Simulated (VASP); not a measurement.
# Zr2Ir (I4/mcm) in VASP: a series of runs, part 2 of 2

VASP 6.6.1. The steps go on from the part before.

## (3) Single point, PBE

INCAR

```
SYSTEM = Zr2Ir
  PREC = Accurate
  ENCUT = 520
  EDIFF = 1E-6
  ISMEAR = 0
  SIGMA = 0.1
  LREAL = .FALSE.
  LASPH = .TRUE.
  NELM = 100
  ALGO = Normal
  ISIF = 2
  LWAVE = .FALSE.
  LCHARG = .TRUE.
  GGA = PE
  LELF = .TRUE.
  LVHAR = .TRUE.
  NBANDS = 42
```

KPOINTS

```
Automatic mesh
0
G
  4 4 4
  0 0 0
```

POSCAR

```
Zr2Ir
1.0
   -3.2508876300      3.2508876300      2.8968374700
    3.2508876300     -3.2508876300      2.8968374700
    3.2508876300      3.2508876300     -2.8968374700
Zr Ir
4 2
Direct
    0.6739740400      0.1739740700      0.8479481300
    0.3260259300      0.8260259600      0.1520518800
    0.8260259600      0.6739740400      0.5000000000
    0.1739740700      0.3260259300      0.5000000000
    0.7500000000      0.7500000000      0.0000000000
    0.2500000000      0.2500000000      0.0000000000
```

Potentials or basis: VASP PAW PBE potentials, release 64 (Zr_sv, Ir).

On the command line:

```console
$ cat potpaw_PBE.64/Zr_sv/POTCAR potpaw_PBE.64/Ir/POTCAR > POTCAR
$ mpirun -np 1 vasp_std > vasp.out
```

OUTCAR:

```text
SYSTEM = Zr2Ir
   PREC = Accurate
   ENCUT = 520
   EDIFF = 1E-6
   ISMEAR = 0
   LREAL = .FALSE.
   LASPH = .TRUE.
   NELM = 100
   ISIF = 2
   GGA = PE

 ion  position               nearest neighbor table
   1  0.674  0.174  0.848-   6 2.81   5 2.81   5 2.81   6 2.81   2 3.20   2 3.22   2 3.22   3 3.40
                             4 3.40   4 3.40   3 3.40   3 3.68   3 3.68   4 3.68   4 3.68
   2  0.326  0.826  0.152-   6 2.81   5 2.81   5 2.81   6 2.81   1 3.20   1 3.22   1 3.22   4 3.40
                             3 3.40   4 3.40   3 3.40   3 3.68   3 3.68   4 3.68   4 3.68
   3  0.826  0.674  0.500-   6 2.81   5 2.81   5 2.81   6 2.81   4 3.20   4 3.22   4 3.22   1 3.40
                             2 3.40   2 3.40   1 3.40   1 3.68   2 3.68   2 3.68   1 3.68
   4  0.174  0.326  0.500-   6 2.81   6 2.81   5 2.81   5 2.81   3 3.20   3 3.22   3 3.22   2 3.40
                             1 3.40   1 3.40   2 3.40   1 3.68   2 3.68   2 3.68   1 3.68
   5  0.750  0.750  0.000-   2 2.81   1 2.81   4 2.81   4 2.81   3 2.81   3 2.81   1 2.81   2 2.81
                             6 2.90   6 2.90
   6  0.250  0.250  0.000-   1 2.81   2 2.81   4 2.81   4 2.81   3 2.81   3 2.81   2 2.81   1 2.81
                             5 2.90   5 2.90

  LATTYP: Found a body centered tetragonal cell.
 ALAT       =     6.5017752600
 C/A-ratio  =     0.8910912341

  Lattice vectors:

 A1 = (  -3.2508876300,   3.2508876300,   2.8968374700)
 A2 = (   3.2508876300,  -3.2508876300,   2.8968374700)
 A3 = (   3.2508876300,   3.2508876300,  -2.8968374700)

Analysis of symmetry for initial positions (statically):
=====================================================================
 Subroutine PRICEL returns:
 Original cell was already a primitive cell.

 Routine SETGRP: Setting up the symmetry group for a
 body centered tetragonal supercell.

 Subroutine GETGRP returns: Found 16 space group operations
 (whereof  8 operations were pure point group operations)
 out of a pool of 16 trial point group operations.

The static configuration has the point symmetry C_4h.
 The point group associated with its full space group is D_4h.

Analysis of symmetry for dynamics (positions and initial velocities):
=====================================================================
 Subroutine PRICEL returns:
 Original cell was already a primitive cell.

 Routine SETGRP: Setting up the symmetry group for a
 body centered tetragonal supercell.

 Subroutine GETGRP returns: Found 16 space group operations
 (whereof  8 operations were pure point group operations)
 out of a pool of 16 trial point group operations.

The dynamic configuration has the point symmetry C_4h.
 The point group associated with its full space group is D_4h.

 Subroutine INISYM returns: Found 16 space group operations
 (whereof  8 operations are pure point group operations),
 and found     1 'primitive' translations

----------------------------------------------------------------------------------------

                                     Primitive cell

  volume of cell :     122.4582

  direct lattice vectors                    reciprocal lattice vectors
    -3.250887630  3.250887630  2.896837470     0.000000000  0.153804147  0.172602020
     3.250887630 -3.250887630  2.896837470     0.153804147  0.000000000  0.172602020
     3.250887630  3.250887630 -2.896837470     0.153804147  0.153804147  0.000000000

  length of vectors
[... 56 lines left out ...]
  0.500000  0.500000  0.250000      4.000000
 -0.250000  0.500000  0.250000      8.000000
 -0.250000 -0.250000  0.250000      2.000000
  0.500000  0.500000  0.500000      1.000000
   k-points           NKPTS =     13   k-points in BZ     NKDIM =     13   number of bands    NBANDS=     42
   number of dos      NEDOS =    301   number of ions     NIONS =      6
   total plane-waves  NPLWV =  64000
   dimension x,y,z NGX =    40 NGY =   40 NGZ =   40
   dimension x,y,z NGXF=    80 NGYF=   80 NGZF=   80
   ions per type =               4   2
   NGX,Y,Z   is equivalent  to a cutoff of  12.24, 12.24, 12.24 a.u.
   NGXF,Y,Z  is equivalent  to a cutoff of  24.47, 24.47, 24.47 a.u.
 SYSTEM =  Zr2Ir
   PREC   = accura    normal or accurate (medium, high low for compatibility)
   ISTART =      0    job   : 0-new  1-cont  2-samecut
   ICHARG =      2    charge: 1-file 2-atom 10-const
   ISPIN  =      1    spin polarized calculation?
   LNONCOLLINEAR =      F non collinear calculations
   LSORBIT =      F    spin-orbit coupling
   LASPH  =      T    aspherical Exc in radial PAW
   ENCUT  =  520.0 eV  38.22 Ry    6.18 a.u.  10.10 10.10 10.10*2*pi/ulx,y,z
   NELM   =    100;   NELMIN=  2; NELMDL= -5     # of ELM steps
   EDIFF  = 0.1E-05   stopping-criterion for ELM
   LREAL  =      F    real-space projection
   EDIFFG = 0.1E-04   stopping-criterion for IOM
   NSW    =      0    number of steps for IOM
   IBRION =     -1    ionic relax: 0-MD 1-quasi-New 2-CG
   NFREE  =      0    steps in history (QN), initial steepest desc. (CG)
   ISIF   =      2    stress and relaxation
   ISYM   =      2    0-nonsym 1-usesym 2-fastsym
   POTIM  = 0.5000    time-step for ionic-motion
   TEBEG  =    0.0;   TEEND  =   0.0 temperature during run
   PSTRESS=    0.0 pullay stress
   NELECT =      66.0000    total number of electrons
   NUPDOWN=      -1.0000    fix difference up-down
   EMIN   =  10.00;   EMAX   =-10.00  energy-range for DOS
   EFERMI =   0.00;   METHOD = LEGACY
   ISMEAR =     0;   SIGMA  =   0.10  broadening in eV -4-tet -1-fermi 0-gaus
   EFERMI_NEDOS =   21; number of points for ismear=-14 and -15
   IALGO  =     38    algorithm
   IMIX   =      4    mixing-type and parameters
     AMIX     =   0.40;   BMIX     =  1.00
     AMIX_MAG =   1.60;   BMIX_MAG =  1.00
  volume/ion in A,a.u.               =      20.41       137.73
  Fermi-wavevector in a.u.,A,eV,Ry     =   1.332274  2.517632 24.149706  1.774953
  Thomas-Fermi vector in A             =   2.461221
   LORBIT       =      0    0 simple, 1 ext, 2 COOP (PROOUT), +10 PAW based schemes
   GGA     = PE    functional components
   LHFCALC =     F    Hartree Fock is set to
   AEXX    =    0.0000 exact exchange contribution
   IVDW    =     0    specifies the selected vdW correction
   LEPSILON=     F    determine dielectric tensor
   LRPA    =     F    only Hartree local field effects (RPA)
 non-spin polarized calculation
 Gauss-broadening in eV      SIGMA  =   0.10
  energy-cutoff  :      520.00
  volume of cell :      122.46
 maximum number of plane-waves:      3322
   NGX = 21   NGY = 21   NGZ = 21

 number of electron      65.9999999 magnetization

 Free energy of the ion-electron system (eV)
  ---------------------------------------------------
  ext. energy  EPLUGINS =         0.00000000
  ---------------------------------------------------
  free energy    TOTEN  =       -55.90782753 eV

  energy without entropy =      -55.86565572  energy(sigma->0) =      -55.88674163

 E-fermi :   9.0241     XC(G=0): -11.6928

 val. band max:        8.9899494498   @ k =   0.5000   0.0000  -0.0000
 cond. band min:       9.0405968380   @ k =   0.5000   0.5000   0.5000
 fundamental gap:      0.0506473883
 Fermi energy:         9.0241023094

 k-point     1 :       0.0000    0.0000    0.0000
  band No.  band energies     occupation
      1     -39.8166      2.00000
      2     -39.7540      2.00000
      3     -39.7167      2.00000
      4     -39.7167      2.00000
      5     -18.0746      2.00000
      6     -17.9671      2.00000
[... 574 lines left out ...]
     41      11.2433      0.00000
     42      11.5392      0.00000

------------------------ aborting loop because EDIFF is reached ----------------------------------------

  FORCE on cell =-STRESS in cart. coord.  units (eV):
  Direction    XX          YY          ZZ          XY          YZ          ZX
  --------------------------------------------------------------------------------------
  -------------------------------------------------------------------------------------
  Total        0.9607208      0.9607208     -0.1899137      0.0000000      0.0000000      0.0000000
  in kB       12.5695500     12.5695500     -2.4847283      0.0000000      0.0000000      0.0000000
  external PRESSURE =       7.5514572 kB  Pullay stress =       0.0000000 kB

 VOLUME and BASIS-vectors are now :
 -----------------------------------------------------------------------------
  energy-cutoff  :      520.00
  volume of cell :      122.46
      direct lattice vectors                 reciprocal lattice vectors
    -3.250887630  3.250887630  2.896837470     0.000000000  0.153804147  0.172602020
     3.250887630 -3.250887630  2.896837470     0.153804147  0.000000000  0.172602020
     3.250887630  3.250887630 -2.896837470     0.153804147  0.153804147  0.000000000

 POSITION                                       TOTAL-FORCE (eV/Angst)
 -----------------------------------------------------------------------------------
      1.13114      4.38203     -0.00000        -0.143156     -0.143156     -0.000000
      2.11975     -1.13114      2.89684         0.143156      0.143156      0.000000
      1.13114      2.11975      2.89684        -0.143156      0.143156     -0.000000
      2.11975      1.13114      0.00000         0.143156     -0.143156     -0.000000
      0.00000      0.00000      4.34526         0.000000     -0.000000     -0.000000
      0.00000      0.00000      1.44842         0.000000     -0.000000     -0.000000
 -----------------------------------------------------------------------------------
    total drift:                               -0.000011     -0.000111      0.000052

  FREE ENERGIE OF THE ION-ELECTRON SYSTEM (eV)
  ---------------------------------------------------
  free  energy   TOTEN  =       -55.9078275279 eV

  energy  without entropy=      -55.8656557228  energy(sigma->0) =      -55.88674163
```

It took 29 s on 1 thread of Intel Xeon 6975P-C (Granite Rapids), shared host; peak memory 0.26 GiB.

What came out:

```
Free energy            : -55.9078 eV
Pressure               : 0.8 GPa
Largest force          : 0.202 eV/Å
Band gap on the k mesh : none (metal or under the smearing width)
```

Forces in eV/Å, atoms in the order of the input:
```
Zr  -0.143 -0.143  0.000
Zr   0.143  0.143  0.000
Zr  -0.143  0.143  0.000
Zr   0.143 -0.143  0.000
Ir   0.000  0.000  0.000
Ir   0.000  0.000  0.000
```

Levels at points of the mesh, in eV from the Fermi level:
```tsv
k point	band 31	band 32	band 33	band 34	band 35	band 36
(0.00, 0.00, 0.00)	-0.21	0.44	0.44	0.54	0.54	0.54
(0.50, 0.00, 0.00)	-0.40	-0.40	-0.03	-0.03	0.57	0.57
(0.50, 0.50, 0.00)	-0.58	-0.57	0.21	0.26	0.36	0.46
(0.50, 0.50, 0.50)	-0.50	-0.33	-0.33	-0.14	0.02	1.24
```

Caveat: the k mesh is coarse (spacing up to 0.36 Å⁻¹), so the values aren't converged.
